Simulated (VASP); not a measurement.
# SrAlGe (P-6m2) in VASP: a series of runs

Runs on SrAlGe. Level: PBEsol+D4. Tasks: single point.

Program: VASP 6.6.1. These are calculated values, not measurements. Logs are shortened: lines on timing, memory, paths and dates and some standing lists are left out, and cuts for length are marked.

### Step 1. The cell of the first run

The structure is hexagonal, space group P-6m2 (No. 187). Conventional cell: a = 4.297 Å, b = 4.297 Å, c = 4.731 Å, α = 90.00°, β = 90.00°, γ = 120.00°. Sr (site symmetry -6m2) has 6 Al at 3.43 Å and 6 Ge at 3.43 Å and 6 Sr at 4.30 Å within 4.5 Å. Within 3.5 Å of Al (site symmetry -6m2) lie 3 Ge at 2.48 Å and 6 Sr at 3.43 Å. Within 3.5 Å of Ge (site symmetry -6m2) lie 3 Al at 2.48 Å and 6 Sr at 3.43 Å.

### Step 2. Single point, PBEsol+D4

Input file INCAR:

```
SYSTEM = SrAlGe
PREC     = Accurate       ! precision mode
ENCUT    = 500            ! plane-wave cutoff, eV
EDIFF    = 1E-6           ! SCF threshold, eV
ISMEAR   = 1              ! smearing method
SIGMA    = 0.02           ! smearing width, eV
LREAL    = .FALSE.        ! projectors in reciprocal space
LASPH    = .TRUE.         ! aspherical terms in the spheres
NELM     = 120            ! most SCF steps
ALGO     = Normal         ! electronic algorithm
ISIF     = 2              ! what is computed and relaxed
LWAVE    = .FALSE.        ! write WAVECAR
LCHARG   = .FALSE.        ! write CHGCAR
GGA      = PS             ! functional
IVDW     = 13             ! dispersion correction
NBANDS   = 20             ! bands
GGA_COMPAT= .FALSE.
```

Input file KPOINTS:

```
Automatic mesh
0
G
  9 9 7
  0 0 0
```

Input file POSCAR:

```
SrAlGe
1.0
    4.2965190000      0.0000000000      0.0000000000
   -2.1482600000      3.7208950000      0.0000000000
    0.0000000000      0.0000000000      4.7312317800
Sr Al Ge
1 1 1
Direct
    0.0000000000      0.0000000000      0.0000000000
    0.6666666667      0.3333333333      0.5000000000
    0.3333333333      0.6666666667      0.5000000000
```

Potentials or basis: VASP PAW PBE potentials, release 64 (Sr_sv, Al, Ge_d).

Launch:

```console
$ cat potpaw_PBE.64/Sr_sv/POTCAR potpaw_PBE.64/Al/POTCAR potpaw_PBE.64/Ge_d/POTCAR > POTCAR
$ mpirun -np 1 vasp_std > vasp.out
```

OUTCAR:

```text
SYSTEM = SrAlGe
   PREC = Accurate
   ENCUT = 500
   EDIFF = 1E-6
   ISMEAR = 1
   LREAL = .FALSE.
   LASPH = .TRUE.
   NELM = 120
   ISIF = 2
   GGA = PS
   IVDW = 13

 ion  position               nearest neighbor table
   1  0.000  0.000  0.000-   2 3.43   2 3.43   3 3.43   3 3.43   2 3.43   3 3.43   2 3.43   3 3.43
                             2 3.43   2 3.43   3 3.43   3 3.43
   2  0.667  0.333  0.500-   3 2.48   3 2.48   3 2.48   1 3.43   1 3.43   1 3.43   1 3.43   1 3.43
                             1 3.43
   3  0.333  0.667  0.500-   2 2.48   2 2.48   2 2.48   1 3.43   1 3.43   1 3.43   1 3.43   1 3.43
                             1 3.43

  LATTYP: Found a hexagonal cell.
 ALAT       =     4.2965190000
 C/A-ratio  =     1.1011779024

  Lattice vectors:

 A1 = (   4.2965190000,   0.0000000000,   0.0000000000)
 A2 = (  -2.1482600000,   3.7208950000,   0.0000000000)
 A3 = (   0.0000000000,   0.0000000000,   4.7312317800)

Analysis of symmetry for initial positions (statically):
=====================================================================
 Subroutine PRICEL returns:
 Original cell was already a primitive cell.

 Routine SETGRP: Setting up the symmetry group for a
 hexagonal supercell.

 Subroutine GETGRP returns: Found 12 space group operations
 (whereof 12 operations were pure point group operations)
 out of a pool of 24 trial point group operations.

The static configuration has the point symmetry D_3h.

Analysis of symmetry for dynamics (positions and initial velocities):
=====================================================================
 Subroutine PRICEL returns:
 Original cell was already a primitive cell.

 Routine SETGRP: Setting up the symmetry group for a
 hexagonal supercell.

 Subroutine GETGRP returns: Found 12 space group operations
 (whereof 12 operations were pure point group operations)
 out of a pool of 24 trial point group operations.

The dynamic configuration has the point symmetry D_3h.

 Subroutine INISYM returns: Found 12 space group operations
 (whereof 12 operations are pure point group operations),
 and found     1 'primitive' translations

----------------------------------------------------------------------------------------

                                     Primitive cell

  volume of cell :      75.6377

  direct lattice vectors                    reciprocal lattice vectors
     4.296519000  0.000000000  0.000000000     0.232746556  0.134376304  0.000000000
    -2.148260000  3.720895000  0.000000000     0.000000000  0.268752545  0.000000000
     0.000000000  0.000000000  4.731231780     0.000000000  0.000000000  0.211361448

  length of vectors
     4.296519000  4.296519595  4.731231780     0.268752582  0.268752545  0.211361448

  position of ions in fractional coordinates (direct lattice)
     0.000000000  0.000000000  0.000000000
     0.666666667  0.333333333  0.500000000
     0.333333333  0.666666667  0.500000000

  ion indices of the primitive-cell ions
   primitive index   ion index
                 1           1
                 2           2
                 3           3

----------------------------------------------------------------------------------------

 KPOINTS: Automatic mesh

Automatic generation of k-mesh.
 Grid dimensions read from file:
 generate k-points for:    9    9    7

 Generating k-lattice:

  Cartesian coordinates                     Fractional coordinates (reciprocal lattice)
     0.025860728  0.014930700  0.000000000     0.111111111  0.000000000  0.000000000
     0.000000000  0.029861394  0.000000000     0.000000000  0.111111111  0.000000000
     0.000000000  0.000000000  0.030194493     0.000000000  0.000000000  0.142857143

  Length of vectors
     0.029861398  0.029861394  0.030194493

  Shift w.r.t. Gamma in fractional coordinates (k-lattice)
     0.000000000  0.000000000  0.000000000

 Subroutine IBZKPT returns following result:
 ===========================================

 Found     48 irreducible k-points:

 Following reciprocal coordinates:
            Coordinates               Weight
  0.000000  0.000000  0.000000      1.000000
  0.111111  0.000000  0.000000      6.000000
  0.222222 -0.000000  0.000000      6.000000
  0.333333  0.000000  0.000000      6.000000
  0.444444 -0.000000  0.000000      6.000000
  0.111111  0.111111  0.000000      6.000000
[... 16 lines left out ...]
  0.333333  0.222222  0.142857     24.000000
  0.333333  0.333333  0.142857      4.000000
 [... further k-points ...]
   k-points           NKPTS =     48   k-points in BZ     NKDIM =     48   number of bands    NBANDS=     20
   number of dos      NEDOS =    301   number of ions     NIONS =      3
   total plane-waves  NPLWV =  36864
   dimension x,y,z NGX =    32 NGY =   32 NGZ =   36
   dimension x,y,z NGXF=    64 NGYF=   64 NGZF=   72
   ions per type =               1   1   1
   NGX,Y,Z   is equivalent  to a cutoff of  12.38, 12.38, 12.65 a.u.
   NGXF,Y,Z  is equivalent  to a cutoff of  24.76, 24.76, 25.30 a.u.
 SYSTEM =  SrAlGe
   PREC   = accura    normal or accurate (medium, high low for compatibility)
   ISTART =      0    job   : 0-new  1-cont  2-samecut
   ICHARG =      2    charge: 1-file 2-atom 10-const
   ISPIN  =      1    spin polarized calculation?
   LNONCOLLINEAR =      F non collinear calculations
   LSORBIT =      F    spin-orbit coupling
   LASPH  =      T    aspherical Exc in radial PAW
   ENCUT  =  500.0 eV  36.75 Ry    6.06 a.u.   7.83  7.83  8.63*2*pi/ulx,y,z
   NELM   =    120;   NELMIN=  2; NELMDL= -5     # of ELM steps
   EDIFF  = 0.1E-05   stopping-criterion for ELM
   LREAL  =      F    real-space projection
   EDIFFG = 0.1E-04   stopping-criterion for IOM
   NSW    =      0    number of steps for IOM
   IBRION =     -1    ionic relax: 0-MD 1-quasi-New 2-CG
   NFREE  =      0    steps in history (QN), initial steepest desc. (CG)
   ISIF   =      2    stress and relaxation
   ISYM   =      2    0-nonsym 1-usesym 2-fastsym
   POTIM  = 0.5000    time-step for ionic-motion
   TEBEG  =    0.0;   TEEND  =   0.0 temperature during run
   PSTRESS=    0.0 pullay stress
   NELECT =      27.0000    total number of electrons
   NUPDOWN=      -1.0000    fix difference up-down
   EMIN   =  10.00;   EMAX   =-10.00  energy-range for DOS
   EFERMI =   0.00;   METHOD = LEGACY
[... 16 lines left out ...]
 non-spin polarized calculation
 Methfessel and Paxton  Order N= 1 SIGMA  =   0.02
  energy-cutoff  :      500.00
  volume of cell :       75.64
 maximum number of plane-waves:      1944
 NGX is ok and might be reduce to    32
   NGX = 15   NGY = 15   NGZ = 17

 number of electron      27.0000008 magnetization

 Free energy of the ion-electron system (eV)
  ---------------------------------------------------
  ext. energy  EPLUGINS =         0.00000000
  ---------------------------------------------------
  free energy    TOTEN  =       -12.33776709 eV

  energy without entropy =      -12.33756790  energy(sigma->0) =      -12.33770069

 E-fermi :   4.4588     XC(G=0):  -9.5632

 val. band max:        4.4542559268   @ k =   0.3333   0.2222   0.1429
 cond. band min:       4.5033384379   @ k =   0.3333   0.3333   0.0000
 fundamental gap:      0.0490825111
 Fermi energy:         4.4588068720

 k-point     1 :       0.0000    0.0000    0.0000
  band No.  band energies     occupation
      1     -30.9271      2.00000
      2     -19.8717      2.00000
      3     -19.8717      2.00000
      4     -19.8386      2.00000
      5     -19.8321      2.00000
      6     -19.8321      2.00000
[... 12 lines left out ...]
     19       8.5605      0.00000
     20       8.8490      0.00000

 k-point     2 :       0.1111    0.0000    0.0000
  band No.  band energies     occupation
      1     -30.9259      2.00000
      2     -19.8717      2.00000
      3     -19.8712      2.00000
      4     -19.8383      2.00000
      5     -19.8323      2.00000
      6     -19.8321      2.00000
[... 12 lines left out ...]
     19       8.4106      0.00000
     20       8.8549      0.00000

 k-point     3 :       0.2222   -0.0000    0.0000
  band No.  band energies     occupation
      1     -30.9230      2.00000
      2     -19.8719      2.00000
      3     -19.8702      2.00000
      4     -19.8376      2.00000
      5     -19.8329      2.00000
      6     -19.8323      2.00000
[... 12 lines left out ...]
     19       8.0526      0.00000
     20       8.6461      0.00000

 k-point     4 :       0.3333    0.0000    0.0000
  band No.  band energies     occupation
      1     -30.9197      2.00000
      2     -19.8720      2.00000
      3     -19.8689      2.00000
      4     -19.8368      2.00000
      5     -19.8334      2.00000
      6     -19.8324      2.00000
[... 12 lines left out ...]
     19       8.7342      0.00000
     20       9.8646      0.00000

 k-point     5 :       0.4444   -0.0000    0.0000
  band No.  band energies     occupation
      1     -30.9175      2.00000
      2     -19.8721      2.00000
      3     -19.8682      2.00000
      4     -19.8362      2.00000
      5     -19.8338      2.00000
      6     -19.8325      2.00000
[... 12 lines left out ...]
     19       9.4603      0.00000
     20      10.0394      0.00000

 k-point     6 :       0.1111    0.1111    0.0000
  band No.  band energies     occupation
      1     -30.9239      2.00000
      2     -19.8718      2.00000
      3     -19.8706      2.00000
      4     -19.8378      2.00000
      5     -19.8327      2.00000
      6     -19.8322      2.00000
[... 12 lines left out ...]
     19       8.5505      0.00000
     20       9.0121      0.00000

 k-point     7 :       0.2222    0.1111    0.0000
  band No.  band energies     occupation
      1     -30.9208      2.00000
      2     -19.8718      2.00000
      3     -19.8695      2.00000
      4     -19.8370      2.00000
      5     -19.8332      2.00000
      6     -19.8324      2.00000
[... 12 lines left out ...]
     19       8.6749      0.00000
     20       9.4495      0.00000
[... 277 lines left out ...]
 k-point    20 :       0.3333    0.1111    0.1429
  band No.  band energies     occupation
      1     -30.9177      2.00000
      2     -19.8718      2.00000
      3     -19.8686      2.00000
      4     -19.8362      2.00000
      5     -19.8336      2.00000
      6     -19.8326      2.00000
[... 12 lines left out ...]
     19       9.3319      0.00000
     20       9.9292      0.00000

 k-point    21 :       0.4444    0.1111    0.1429
  band No.  band energies     occupation
      1     -30.9166      2.00000
      2     -19.8719      2.00000
      3     -19.8683      2.00000
      4     -19.8359      2.00000
      5     -19.8337      2.00000
      6     -19.8327      2.00000
[... 12 lines left out ...]
     19       9.6462      0.00000
     20       9.9024      0.00000

 k-point    22 :       0.2222    0.2222    0.1429
  band No.  band energies     occupation
      1     -30.9179      2.00000
      2     -19.8714      2.00000
      3     -19.8691      2.00000
      4     -19.8363      2.00000
      5     -19.8334      2.00000
      6     -19.8327      2.00000
[... 12 lines left out ...]
     19       9.0670      0.00000
     20      10.0292      0.00000

 k-point    23 :       0.3333    0.2222    0.1429
  band No.  band energies     occupation
      1     -30.9163      2.00000
      2     -19.8711      2.00000
      3     -19.8689      2.00000
      4     -19.8359      2.00000
      5     -19.8335      2.00000
      6     -19.8329      2.00000
[... 12 lines left out ...]
     19       9.3331      0.00000
     20       9.9844      0.00000

 k-point    24 :       0.3333    0.3333    0.1429
  band No.  band energies     occupation
      1     -30.9157      2.00000
      2     -19.8704      2.00000
      3     -19.8694      2.00000
      4     -19.8358      2.00000
      5     -19.8334      2.00000
      6     -19.8332      2.00000
[... 12 lines left out ...]
     19       9.0578      0.00000
     20      10.2157      0.00000

 [... further k-points ...]

------------------------ aborting loop because EDIFF is reached ----------------------------------------

  DFT-D4 for vdW energy calculation

  Edisp (eV):   -0.40665

  FORCE on cell =-STRESS in cart. coord.  units (eV):
  Direction    XX          YY          ZZ          XY          YZ          ZX
  --------------------------------------------------------------------------------------
  -------------------------------------------------------------------------------------
  Total      -0.71508    -0.71508    -0.81545     0.00000    -0.00000     0.00000
  in kB     -15.14701   -15.14702   -17.27314     0.00000    -0.00000     0.00000
  external pressure =      -15.86 kB  Pullay stress =        0.00 kB

 VOLUME and BASIS-vectors are now :
 -----------------------------------------------------------------------------
  energy-cutoff  :      500.00
  volume of cell :       75.64
      direct lattice vectors                 reciprocal lattice vectors
     4.296519000  0.000000000  0.000000000     0.232746556  0.134376304  0.000000000
    -2.148260000  3.720895000  0.000000000     0.000000000  0.268752545  0.000000000
     0.000000000  0.000000000  4.731231780     0.000000000  0.000000000  0.211361448

 POSITION                                       TOTAL-FORCE (eV/Angst)
 -----------------------------------------------------------------------------------
      0.00000      0.00000      0.00000         0.000000      0.000000      0.000000
      2.14826      1.24030      2.36562         0.000000     -0.000000      0.000000
     -0.00000      2.48060      2.36562        -0.000000     -0.000000      0.000000
 -----------------------------------------------------------------------------------
    total drift:                                0.000007      0.000004     -0.000000

  FREE ENERGIE OF THE ION-ELECTRON SYSTEM (eV)
  ---------------------------------------------------
  free  energy   TOTEN  =       -12.7444177376 eV

  energy  without entropy=      -12.7442185498  energy(sigma->0) =      -12.74435134
```

Wall time 61 s (1 thread of Intel Xeon 8481C, shared host); peak memory 0.24 GiB.

Results:

```
Free energy                : -12.7444 eV
Pressure                   : -1.6 GPa
Band gap on the k mesh     : zero (an odd number of electrons rules out a gap without spin polarisation)
Dispersion energy per atom : -0.136 eV
```

Stress tensor (GPa, compression positive):
```
-1.51  0.00  0.00
 0.00 -1.51  0.00
 0.00  0.00 -1.73
```

Caveat: the PAW data sets were made with another functional, which shifts forces and pressure a little.

### Step 3. Single point, PBEsol+D4

This run uses another cell than the first one, of 25.30 Å³/atom.

Input file INCAR:

```
SYSTEM = SrAlGe
ALGO     = Normal         ! electronic algorithm
EDIFF    = 1E-6           ! SCF threshold, eV
ENCUT    = 500            ! plane-wave cutoff, eV
GGA      = PS             ! functional
GGA_COMPAT= .FALSE.      
ISIF     = 2              ! what is computed and relaxed
ISMEAR   = 1              ! smearing method
IVDW     = 13             ! dispersion correction
LASPH    = .TRUE.         ! aspherical terms in the spheres
LCHARG   = .FALSE.        ! write CHGCAR
LREAL    = .FALSE.        ! projectors in reciprocal space
LWAVE    = .FALSE.        ! write WAVECAR
NBANDS   = 20             ! bands
NELM     = 120            ! most SCF steps
PREC     = Accurate       ! precision mode
SIGMA    = 0.02           ! smearing width, eV
```

Input file KPOINTS:

```
k-points
0
G
  9 9 7
  0 0 0
```

POSCAR, as its differences from that of step 2:

```diff
@@ -4,3 +4,3 @@
    -2.1482600000      3.7208950000      0.0000000000
-    0.0000000000      0.0000000000      4.7312317800
+    0.0000000000      0.0000000000      4.7471618533
 Sr Al Ge
```

Potentials or basis: VASP PAW PBE potentials, release 64 (Sr_sv, Al, Ge_d).

Launch:

```console
$ cat potpaw_PBE.64/Sr_sv/POTCAR potpaw_PBE.64/Al/POTCAR potpaw_PBE.64/Ge_d/POTCAR > POTCAR
$ mpirun -np 1 vasp_std > vasp.out
```

It took 43 s on 1 thread of Intel Xeon 8481C, shared host; peak memory 0.24 GiB.

The run converged. Its results:

- Free energy: -12.7415 eV
- Pressure: -1.7 GPa
- Band gap on the k mesh: zero (an odd number of electrons rules out a gap without spin polarisation)
- Dispersion energy per atom: -0.135 eV

Stress tensor (GPa, compression positive):
```
-1.57  0.00  0.00
 0.00 -1.57  0.00
 0.00  0.00 -1.97
```

Levels at points of the mesh, in eV from the Fermi level:
```csv
k point,band 11,band 12,band 13,band 14,band 15,band 16,band 17,band 18
"(0.00, 0.00, 0.00)",-1.73,-1.39,-1.39,-0.70,0.47,2.60,2.60,4.10
```

Caveat: the PAW data sets were made with another functional, which shifts forces and pressure a little.

### Step 4. Single point, PBEsol+D4

This run uses another cell than the first one, of 25.72 Å³/atom.

Input file INCAR:

```
PREC     = Accurate       # precision mode
ENCUT    = 500            # plane-wave cutoff, eV
EDIFF    = 1E-6           # SCF threshold, eV
ISMEAR   = 1              # smearing method
SIGMA    = 0.02           # smearing width, eV
LREAL    = False          # projectors in reciprocal space
LASPH    = True           # aspherical terms in the spheres
NELM     = 120            # most SCF steps
ALGO     = Normal         # electronic algorithm
ISIF     = 2              # what is computed and relaxed
LWAVE    = False          # write WAVECAR
LCHARG   = True           # write CHGCAR
GGA      = PS             # functional
IVDW     = 13             # dispersion correction
LELF     = True           # ELF
LVHAR    = True         
NBANDS   = 20             # bands
GGA_COMPAT= False
```

Input file KPOINTS:

```
Automatic mesh
0
Gamma
  9 9 7
```

POSCAR, as its differences from that of step 3:

```diff
@@ -4,3 +4,3 @@
    -2.1482600000      3.7208950000      0.0000000000
-    0.0000000000      0.0000000000      4.7471618533
+    0.0000000000      0.0000000000      4.8268122200
 Sr Al Ge
```

Launch:

```console
$ cat potpaw_PBE.64/Sr_sv/POTCAR potpaw_PBE.64/Al/POTCAR potpaw_PBE.64/Ge_d/POTCAR > POTCAR
$ mpirun -np 1 vasp_std > vasp.out
```

It took 53 s on 1 thread of Intel Xeon 8481C, shared host; peak memory 0.24 GiB.

The run converged. Its results:

```
Free energy                : -12.7215 eV
Pressure                   : -2.2 GPa
Band gap on the k mesh     : zero (an odd number of electrons rules out a gap without spin polarisation)
Dispersion energy per atom : -0.133 eV
```

Stress tensor (GPa, compression positive):
```
-1.77  0.00  0.00
 0.00 -1.77  0.00
 0.00  0.00 -3.04
```

Levels at points of the mesh, in eV from the Fermi level:
```tsv
k point	band 11	band 12	band 13	band 14	band 15	band 16	band 17	band 18
(0.00, 0.00, 0.00)	-1.80	-1.31	-1.31	-0.72	0.50	2.64	2.64	4.08
```

Caveat: the PAW data sets were made with another functional, which shifts forces and pressure a little.

### Step 5. Overview

```tsv
cell	gap on the mesh (eV)	pressure (GPa)
a = 4.297, b = 4.297, c = 4.731 Å, angles 90.0, 90.0, 120.0°, 3 atoms	none	-1.6
a = 4.297, b = 4.297, c = 4.747 Å, angles 90.0, 90.0, 120.0°, 3 atoms	none	-1.7
a = 4.297, b = 4.297, c = 4.827 Å, angles 90.0, 90.0, 120.0°, 3 atoms	none	-2.2
```

Alike in all rows: task single point; level PBEsol+D4; potentials or basis VASP PAW PBE potentials, release 64 (Sr_sv, Al, Ge_d); no spin polarisation; k mesh 9 × 9 × 7; cutoff (eV) 500; smearing methfessel-paxton 0.02 eV.

Caveats: the PAW data sets were made with another functional, which shifts forces and pressure a little.

Absolute energies hang on the potentials; compare differences alone.

The gap in the log of VASP goes by the Fermi energy; the results here count the filled bands.